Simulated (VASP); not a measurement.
# Pb, self-consistent run: which settings are enough?

Pb, I4/mmm (no. 139), 1 atom in the cell. PBE; PAW potentials Pb_d (PBE set). VASP 6.6.1.

Wanted: stress within 0.2 GPa.

What the run is for: stress; Accuracy asked: standard.

POSCAR:
```
Pb
1.0
    0.0000000000      2.4750200000      2.4997702000
    2.4750200000      0.0000000000      2.4997702000
    2.4750200000      2.4750200000      0.0000000000
Pb
1
Direct
    0.0000000000      0.0000000000      0.0000000000
```

The series start from Plane-wave cutoff (eV): 310; Smearing width (eV): 0.1; k-point mesh: 13 × 13 × 13; Precision mode (PREC): Accurate; Electronic threshold (eV): 1e-6; Bands in all (NBANDS): 16; Aspherical gradient terms in the spheres (LASPH): yes; Electronic algorithm: ALGO=Normal; Use of symmetry (ISYM): defaults; Delay and inner steps: defaults. Each series keeps the choices made before it, and each single choice may use up half of a tolerance.

## Plane-wave cutoff (eV)

| Plane-wave cutoff (eV) | Stress, largest deviation (GPa) | SCF iterations | Time (s) |
|---|---|---|---|
| 190 | 41.44 | 9 | 8.8 |
| 240 | 0.83 | 9 | 13 |
| 280 | 0.31 | 9 | 16 |
| 310 | 0.76 | 9 | 16 |
| 360 | 0.48 | 9 | 25 |
| 420 | 0.01 | 10 | 28 |
| 500 | 0.07 | 10 | 46 |
| 620 (reference) | 0.00 | 10 | 51 |

## Smearing width (eV)

| Smearing width (eV) | Stress, largest deviation (GPa) | SCF iterations | Time (s) |
|---|---|---|---|
| 0.4 | 0.17 | 10 | 28 |
| 0.3 | 0.16 | 10 | 28 |
| 0.2 | 0.20 | 10 | 29 |
| 0.15 | 0.20 | 10 | 28 |
| 0.1 | 0.13 | 10 | 28 |
| 0.05 (reference) | 0.00 | 10 | 27 |

These runs use the 13 × 13 × 13 mesh, and narrower widths need denser meshes.

## k-point mesh

| k-point mesh | Stress, largest deviation (GPa) | SCF iterations | Time (s) |
|---|---|---|---|
| 4 × 4 × 4 | 0.65 | 10 | 2.8 |
| 5 × 5 × 5 | 1.61 | 10 | 3.4 |
| 7 × 7 × 7 | 0.73 | 10 | 6.0 |
| 8 × 8 × 8 | 0.57 | 10 | 8.4 |
| 10 × 10 × 10 | 0.34 | 10 | 15 |
| 13 × 13 × 13 | 0.52 | 10 | 27 |
| 15 × 15 × 15 | 0.32 | 10 | 38 |
| 18 × 18 × 18 (reference) | 0.00 | 10 | 62 |

## Precision mode (PREC)

| Precision mode (PREC) | Stress, largest deviation (GPa) | SCF iterations | Time (s) |
|---|---|---|---|
| Low | 0.01 | 10 | 37 |
| Normal | 0.01 | 10 | 37 |
| Accurate (reference) | 0.00 | 10 | 62 |

## Electronic threshold (eV)

| Electronic threshold (eV) | Stress, largest deviation (GPa) | SCF iterations | Time (s) |
|---|---|---|---|
| 0.001 | 0.50 | 8 | 29 |
| 0.0001 | 0.29 | 8 | 30 |
| 1e-5 | 0.02 | 9 | 33 |
| 1e-6 | 0.01 | 10 | 37 |
| 1e-7 | 0.00 | 11 | 40 |
| 1e-8 (reference) | 0.00 | 13 | 47 |

## Bands in all (NBANDS)

| Bands in all (NBANDS) | Stress, largest deviation (GPa) | SCF iterations | Time (s) |
|---|---|---|---|
| 8 | 0.05 | 9 | 16 |
| 9 | 0.07 | 9 | 19 |
| 11 | 0.06 | 9 | 23 |
| 13 | 0.02 | 9 | 27 |
| 16 | 0.00 | 9 | 33 |
| 25 (reference) | 0.00 | 9 | 52 |

## Aspherical gradient terms in the spheres (LASPH)

| Aspherical gradient terms in the spheres (LASPH) | Stress, largest deviation (GPa) | SCF iterations | Time (s) |
|---|---|---|---|
| no | 0.00 | 9 | 15 |
| yes (reference) | 0.00 | 9 | 16 |

## Electronic algorithm

| Electronic algorithm | Stress, largest deviation (GPa) | SCF iterations | Time (s) |
|---|---|---|---|
| ALGO=Normal | 0.00 | 9 | 15 |
| ALGO=Fast | 0.17 | 11 | 21 |
| ALGO=VeryFast | 0.30 | 20 | 35 |
| ALGO=All ISEARCH=1 | 0.02 | 12 | 20 |
| ALGO=All ISEARCH=0 | 0.02 | 12 | 20 |
| ALGO=Damped TIME=0.4 | 0.12 | 38 | 43 |
| ALGO=Damped TIME=0.1 | 0.12 | 38 | 43 |
| ALGO=Old Fast | 0.14 | 9 | 16 |

## Use of symmetry (ISYM)

| Use of symmetry (ISYM) | Stress, largest deviation (GPa) | SCF iterations | Time (s) |
|---|---|---|---|
| defaults | 0.00 | 9 | 15 |
| ISYM=1 | 0.00 | 9 | 16 |
| ISYM=0 | 0.00 | 9 | 92 |
| ISYM=-1 | 0.00 | 9 | 181 |

## Delay and inner steps

| Delay and inner steps | Stress, largest deviation (GPa) | SCF iterations | Time (s) |
|---|---|---|---|
| defaults | 0.00 | 9 | 15 |
| NELMDL=-2 | 0.01 | 9 | 16 |
| NELMDL=-8 | 0.00 | 12 | 19 |
| NELMDL=-12 | 0.00 | 16 | 24 |
| NRMM=2 | 0.08 | 11 | 17 |
| NRMM=6 | 0.00 | 9 | 16 |
| WEIMIN=0.001 | 0.00 | 9 | 16 |

## Question

The rows run from the loosest to the tightest (no order: electronic algorithm, use of symmetry, delay and inner steps). For each series: choose the loosest value from which every tighter one stays within half of the tolerance; where there is no order, keep the first row unless others stay within half of the tolerance and take at least 30 % less time, and then take the fastest.

## Answer

- Plane-wave cutoff (eV): 420
- Smearing width (eV): 0.05, the tightest run, since the next looser one is off by more than half of the tolerance (convergence isn't shown beyond it)
- k-point mesh: 18 × 18 × 18, the tightest run, since the next looser one is off by more than half of the tolerance (convergence isn't shown beyond it)
- Precision mode (PREC): Low
- Electronic threshold (eV): 1e-5
- Bands in all (NBANDS): 8
- Aspherical gradient terms in the spheres (LASPH): no
- Electronic algorithm: ALGO=Normal
- Use of symmetry (ISYM): defaults
- Delay and inner steps: defaults

- Electronic algorithm: all of these runs have EDIFF = 1e-5, as chosen above, so part of the differences may be unfinished self-consistency.

## All choices together

| Input | Stress, largest deviation (GPa) | Time (s) |
|---|---|---|
| the program's defaults (naive) | 1.72 | 0.9 |
| chosen settings | 0.09 | 15 |
| reference settings throughout | 0.00 | 236 |

The chosen settings stay within the tolerance of the reference run, but the reference itself isn't shown to be converged in: Smearing width (eV), k-point mesh.

Values of the reference run: Stress: 1.694, 0, 0, 0, 1.694, 0, 0, 0, 2.244 GPa.

## The input

INCAR:
```
SYSTEM = Pb
GGA = PE
ISMEAR = 1
SIGMA = 0.05
LWAVE = .False.
LCHARG = .False.
ISIF = 2
PREC = Low
LASPH = .False.
LREAL = .False.
ALGO = Normal
EDIFF = 1E-5
NELM = 120
GGA_COMPAT = .False.
ENCUT = 420
NBANDS = 8
```

KPOINTS:
```
Automatic mesh
0
Gamma
  18 18 18
  0 0 0
```

Commands:
```
cat potpaw_PBE.64/Pb_d/POTCAR > POTCAR
mpirun -np 1 vasp_std > vasp.out
```

The chosen input took VASP 6.6.1 15 s on 1 core (AMD EPYC 9R45 (Zen 5)), a shared host.
